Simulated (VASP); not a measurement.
# AlPd2 (P6/mmm) in VASP: single point with PBE

Aim: the single point of AlPd2 with PBE.

Everything below comes from runs of VASP 6.6.1. Logs are shortened: lines on timing, memory, paths and dates and some standing lists are left out, and cuts for length are marked.

### 1 The cell of the first run

It takes space group P6/mmm (No. 191, hexagonal). Conventional cell: a = 4.437 Å, b = 4.437 Å, c = 2.735 Å, α = 90.00°, β = 90.00°, γ = 120.00°. Al (site symmetry 6/mmm) has 2 Al at 2.74 Å and 12 Pd at 2.90 Å within 3.6 Å. Within 3.4 Å of Pd (site symmetry -6m2) lie 5 Pd at 2.56 to 2.74 Å and 6 Al at 2.90 Å.

The cell was generated, and may not be a known phase.

### 2 Single point, PBE

Contents of INCAR:

```
SYSTEM = AlPd2
PREC = Accurate
ENCUT = 500
EDIFF = 1E-6
ISMEAR = 0
SIGMA = 0.1
LREAL = .False.
LASPH = .True.
NELM = 120
ALGO = Normal
ISIF = 2
LWAVE = .False.
LCHARG = .False.
GGA = PE
NBANDS = 18
GGA_COMPAT = .False.
```

Contents of KPOINTS:

```
Automatic mesh
0
Gamma
  6 6 6
  0 0 0
```

Contents of POSCAR:

```
AlPd2
1.0
    4.4368848027     -0.0000000038      0.0000000000
   -2.2184423981      3.8424549547      0.0000000000
    0.0000000000      0.0000000000      2.7350813043
Al Pd
1 2
Direct
    0.0000000000      0.0000000000      0.0000000000
    0.6666666667      0.3333333333      0.5000000000
    0.3333333333      0.6666666667      0.5000000000
```

Potentials or basis: VASP PAW PBE potentials, release 64 (Al, Pd).

Launch:

```sh
$ cat potpaw_PBE.64/Al/POTCAR potpaw_PBE.64/Pd/POTCAR > POTCAR
$ mpirun -np 1 vasp_std > vasp.out
```

OUTCAR:

```text
SYSTEM = AlPd2
   PREC = Accurate
   ENCUT = 500
   EDIFF = 1E-6
   ISMEAR = 0
   LREAL = .False.
   LASPH = .True.
   NELM = 120
   ISIF = 2
   GGA = PE

 ion  position               nearest neighbor table
   1  0.000  0.000  0.000-   2 2.90   3 2.90   2 2.90   3 2.90   2 2.90   2 2.90   3 2.90   3 2.90
                             2 2.90   2 2.90   3 2.90   3 2.90
   2  0.667  0.333  0.500-   3 2.56   3 2.56   3 2.56   1 2.90   1 2.90   1 2.90   1 2.90   1 2.90
                             1 2.90
   3  0.333  0.667  0.500-   2 2.56   2 2.56   2 2.56   1 2.90   1 2.90   1 2.90   1 2.90   1 2.90
                             1 2.90

  LATTYP: Found a hexagonal cell.
 ALAT       =     4.4368848027
 C/A-ratio  =     0.6164418113

  Lattice vectors:

 A1 = (   4.4368848027,  -0.0000000038,   0.0000000000)
 A2 = (  -2.2184423981,   3.8424549547,   0.0000000000)
 A3 = (   0.0000000000,   0.0000000000,   2.7350813043)

Analysis of symmetry for initial positions (statically):
=====================================================================
 Subroutine PRICEL returns:
 Original cell was already a primitive cell.

 Routine SETGRP: Setting up the symmetry group for a
 hexagonal supercell.

 Subroutine GETGRP returns: Found 24 space group operations
 (whereof 24 operations were pure point group operations)
 out of a pool of 24 trial point group operations.

The static configuration has the point symmetry D_6h.

Analysis of symmetry for dynamics (positions and initial velocities):
=====================================================================
 Subroutine PRICEL returns:
 Original cell was already a primitive cell.

 Routine SETGRP: Setting up the symmetry group for a
 hexagonal supercell.

 Subroutine GETGRP returns: Found 24 space group operations
 (whereof 24 operations were pure point group operations)
 out of a pool of 24 trial point group operations.

The dynamic configuration has the point symmetry D_6h.

 Subroutine INISYM returns: Found 24 space group operations
 (whereof 24 operations are pure point group operations),
 and found     1 'primitive' translations

----------------------------------------------------------------------------------------

                                     Primitive cell

  volume of cell :      46.6291

  direct lattice vectors                    reciprocal lattice vectors
     4.436884803 -0.000000004  0.000000000     0.225383359  0.130125143  0.000000000
    -2.218442398  3.842454955  0.000000000     0.000000000  0.260250286  0.000000000
     0.000000000  0.000000000  2.735081304     0.000000000  0.000000000  0.365619844

  length of vectors
     4.436884803  4.436884803  2.735081304     0.260250286  0.260250286  0.365619844

  position of ions in fractional coordinates (direct lattice)
     0.000000000  0.000000000  0.000000000
     0.666666667  0.333333333  0.500000000
     0.333333333  0.666666667  0.500000000

  ion indices of the primitive-cell ions
   primitive index   ion index
                 1           1
                 2           2
                 3           3

----------------------------------------------------------------------------------------

 KPOINTS: Automatic mesh

Automatic generation of k-mesh.
 Grid dimensions read from file:
 generate k-points for:    6    6    6

 Generating k-lattice:

  Cartesian coordinates                     Fractional coordinates (reciprocal lattice)
     0.037563893  0.021687524  0.000000000     0.166666667  0.000000000  0.000000000
     0.000000000  0.043375048  0.000000000    -0.000000000  0.166666667  0.000000000
     0.000000000  0.000000000  0.060936641     0.000000000  0.000000000  0.166666667

  Length of vectors
     0.043375048  0.043375048  0.060936641

  Shift w.r.t. Gamma in fractional coordinates (k-lattice)
     0.000000000  0.000000000  0.000000000

 Subroutine IBZKPT returns following result:
 ===========================================

 Found     28 irreducible k-points:

 Following reciprocal coordinates:
            Coordinates               Weight
  0.000000  0.000000  0.000000      1.000000
  0.166667  0.000000  0.000000      6.000000
  0.333333  0.000000  0.000000      6.000000
  0.500000 -0.000000  0.000000      3.000000
  0.166667  0.166667  0.000000      6.000000
  0.333333  0.166667  0.000000     12.000000
[... 16 lines left out ...]
  0.166667  0.000000  0.500000      6.000000
  0.333333  0.000000  0.500000      6.000000
 [... further k-points ...]
   k-points           NKPTS =     28   k-points in BZ     NKDIM =     28   number of bands    NBANDS=     18
   number of dos      NEDOS =    301   number of ions     NIONS =      3
   total plane-waves  NPLWV =  20480
   dimension x,y,z NGX =    32 NGY =   32 NGZ =   20
   dimension x,y,z NGXF=    64 NGYF=   64 NGZF=   40
   ions per type =               1   2
   NGX,Y,Z   is equivalent  to a cutoff of  11.99, 11.99, 12.16 a.u.
   NGXF,Y,Z  is equivalent  to a cutoff of  23.98, 23.98, 24.31 a.u.
 SYSTEM =  AlPd2
   PREC   = accura    normal or accurate (medium, high low for compatibility)
   ISTART =      0    job   : 0-new  1-cont  2-samecut
   ICHARG =      2    charge: 1-file 2-atom 10-const
   ISPIN  =      1    spin polarized calculation?
   LNONCOLLINEAR =      F non collinear calculations
   LSORBIT =      F    spin-orbit coupling
   LASPH  =      T    aspherical Exc in radial PAW
   ENCUT  =  500.0 eV  36.75 Ry    6.06 a.u.   8.09  8.09  4.99*2*pi/ulx,y,z
   NELM   =    120;   NELMIN=  2; NELMDL= -5     # of ELM steps
   EDIFF  = 0.1E-05   stopping-criterion for ELM
   LREAL  =      F    real-space projection
   EDIFFG = 0.1E-04   stopping-criterion for IOM
   NSW    =      0    number of steps for IOM
   IBRION =     -1    ionic relax: 0-MD 1-quasi-New 2-CG
   NFREE  =      0    steps in history (QN), initial steepest desc. (CG)
   ISIF   =      2    stress and relaxation
   ISYM   =      2    0-nonsym 1-usesym 2-fastsym
   POTIM  = 0.5000    time-step for ionic-motion
   TEBEG  =    0.0;   TEEND  =   0.0 temperature during run
   PSTRESS=    0.0 pullay stress
   NELECT =      23.0000    total number of electrons
   NUPDOWN=      -1.0000    fix difference up-down
   EMIN   =  10.00;   EMAX   =-10.00  energy-range for DOS
   EFERMI =   0.00;   METHOD = LEGACY
   ISMEAR =     0;   SIGMA  =   0.10  broadening in eV -4-tet -1-fermi 0-gaus
   EFERMI_NEDOS =   21; number of points for ismear=-14 and -15
   IALGO  =     38    algorithm
   IMIX   =      4    mixing-type and parameters
     AMIX     =   0.40;   BMIX     =  1.00
     AMIX_MAG =   1.60;   BMIX_MAG =  1.00
  volume/ion in A,a.u.               =      15.54       104.89
  Fermi-wavevector in a.u.,A,eV,Ry     =   1.293496  2.444353 22.764337  1.673132
  Thomas-Fermi vector in A             =   2.425138
   LORBIT       =      0    0 simple, 1 ext, 2 COOP (PROOUT), +10 PAW based schemes
   GGA     = PE    functional components
   LHFCALC =     F    Hartree Fock is set to
   AEXX    =    0.0000 exact exchange contribution
   IVDW    =     0    specifies the selected vdW correction
   LEPSILON=     F    determine dielectric tensor
   LRPA    =     F    only Hartree local field effects (RPA)
 non-spin polarized calculation
 Gauss-broadening in eV      SIGMA  =   0.10
  energy-cutoff  :      500.00
  volume of cell :       46.63
 maximum number of plane-waves:      1202
   NGX = 17   NGY = 17   NGZ =  9

 number of electron      23.0000010 magnetization

 Free energy of the ion-electron system (eV)
  ---------------------------------------------------
  ext. energy  EPLUGINS =         0.00000000
  ---------------------------------------------------
  free energy    TOTEN  =       -15.37621025 eV

  energy without entropy =      -15.36360781  energy(sigma->0) =      -15.36990903

 E-fermi :   9.1663     XC(G=0): -12.0129

 val. band max:        9.1566632482   @ k =   0.3333   0.1667   0.3333
 cond. band min:       9.1891102318   @ k =   0.1667   0.1667   0.5000
 fundamental gap:      0.0324469836
 Fermi energy:         9.1663314382

 k-point     1 :       0.0000    0.0000    0.0000
  band No.  band energies     occupation
      1       0.1099      2.00000
      2       4.4524      2.00000
      3       4.9227      2.00000
      4       4.9227      2.00000
      5       5.6433      2.00000
      6       5.9309      2.00000
[... 10 lines left out ...]
     17      17.2250      0.00000
     18      19.0247      0.00000

 k-point     2 :       0.1667    0.0000    0.0000
  band No.  band energies     occupation
      1       0.4040      2.00000
      2       4.3736      2.00000
      3       4.5722      2.00000
      4       4.9153      2.00000
      5       5.5440      2.00000
      6       5.9969      2.00000
[... 10 lines left out ...]
     17      18.6282      0.00000
     18      19.4188      0.00000

 k-point     3 :       0.3333    0.0000    0.0000
  band No.  band energies     occupation
      1       1.1653      2.00000
      2       3.7039      2.00000
      3       4.7611      2.00000
      4       4.8850      2.00000
      5       5.2157      2.00000
      6       5.6439      2.00000
[... 10 lines left out ...]
     17      20.3816      0.00000
     18      20.9338      0.00000

 k-point     4 :       0.5000   -0.0000    0.0000
  band No.  band energies     occupation
      1       1.7337      2.00000
      2       3.4255      2.00000
      3       4.7443      2.00000
      4       4.8652      2.00000
      5       4.9960      2.00000
      6       5.2982      2.00000
[... 375 lines left out ...]
      4       5.5527      2.00000
      5       6.1789      2.00000
      6       6.1789      2.00000
[... 10 lines left out ...]
     17      17.8693      0.00000
     18      17.8695      0.00000

 k-point    23 :       0.1667    0.0000    0.5000
  band No.  band energies     occupation
      1       3.8597      2.00000
      2       4.4807      2.00000
      3       4.5403      2.00000
      4       5.2225      2.00000
      5       5.5358      2.00000
      6       5.7766      2.00000
[... 10 lines left out ...]
     17      16.6471      0.00000
     18      17.1837      0.00000

 k-point    24 :       0.3333    0.0000    0.5000
  band No.  band energies     occupation
      1       3.9332      2.00000
      2       4.2654      2.00000
      3       4.5604      2.00000
      4       5.0624      2.00000
      5       5.4331      2.00000
      6       5.4820      2.00000
[... 10 lines left out ...]
     17      15.4579      0.00000
     18      17.6537      0.00000

 [... further k-points ...]

------------------------ aborting loop because EDIFF is reached ----------------------------------------

  FORCE on cell =-STRESS in cart. coord.  units (eV):
  Direction    XX          YY          ZZ          XY          YZ          ZX
  --------------------------------------------------------------------------------------
  -------------------------------------------------------------------------------------
  Total       -0.1047139     -0.1047139     -0.0370154      0.0000000     -0.0000000     -0.0000000
  in kB       -3.5979712     -3.5979712     -1.2718512      0.0000000     -0.0000000     -0.0000000
  external PRESSURE =      -2.8225979 kB  Pullay stress =       0.0000000 kB

 VOLUME and BASIS-vectors are now :
 -----------------------------------------------------------------------------
  energy-cutoff  :      500.00
  volume of cell :       46.63
      direct lattice vectors                 reciprocal lattice vectors
     4.436884803 -0.000000004  0.000000000     0.225383359  0.130125143  0.000000000
    -2.218442398  3.842454955  0.000000000     0.000000000  0.260250286  0.000000000
     0.000000000  0.000000000  2.735081304     0.000000000  0.000000000  0.365619844

 POSITION                                       TOTAL-FORCE (eV/Angst)
 -----------------------------------------------------------------------------------
      0.00000      0.00000      0.00000         0.000000      0.000000      0.000000
      2.21844      1.28082      1.36754         0.000000     -0.000000     -0.000000
      0.00000      2.56164      1.36754        -0.000000      0.000000      0.000000
 -----------------------------------------------------------------------------------
    total drift:                               -0.000000      0.000000      0.000000

  FREE ENERGIE OF THE ION-ELECTRON SYSTEM (eV)
  ---------------------------------------------------
  free  energy   TOTEN  =       -15.3762102453 eV

  energy  without entropy=      -15.3636078142  energy(sigma->0) =      -15.36990903
```

It used 15 s of CPU time on 1 thread of Intel Xeon 8481C (shared host).

Results:

```
Free energy            : -15.3762 eV
Pressure               : -0.3 GPa
Band gap on the k mesh : zero (an odd number of electrons rules out a gap without spin polarisation)
```

Stress tensor (GPa, compression positive):
```
-0.36  0.00  0.00
 0.00 -0.36  0.00
 0.00  0.00 -0.13
```

Levels at points of the mesh, in eV from the Fermi level:
```
           k point  band 7  band 8  band 9  band 10  band 11  band 12  band 13  band 14  band 15  band 16
(0.00, 0.00, 0.00)   -3.24   -2.07   -2.07    -0.95    -0.95     2.05     3.51     3.51     4.05     4.05
(0.50, 0.00, 0.00)   -2.25   -1.96   -1.46    -1.21    -1.14    -0.76    -0.73     3.54     9.13     9.94
(0.00, 0.00, 0.50)   -2.83   -2.83   -2.79    -2.79     0.25     0.55     5.97     5.97     7.20     7.74
(0.50, 0.00, 0.50)   -2.62   -2.08   -1.07    -0.39     0.83     1.09     1.56     3.36     4.04     4.85
```

Caveat: the k points lie up to 0.38 Å⁻¹ apart, too coarse for converged energies and pressures of a metal.

The gap in the log of VASP goes by the Fermi energy; the results here count the filled bands.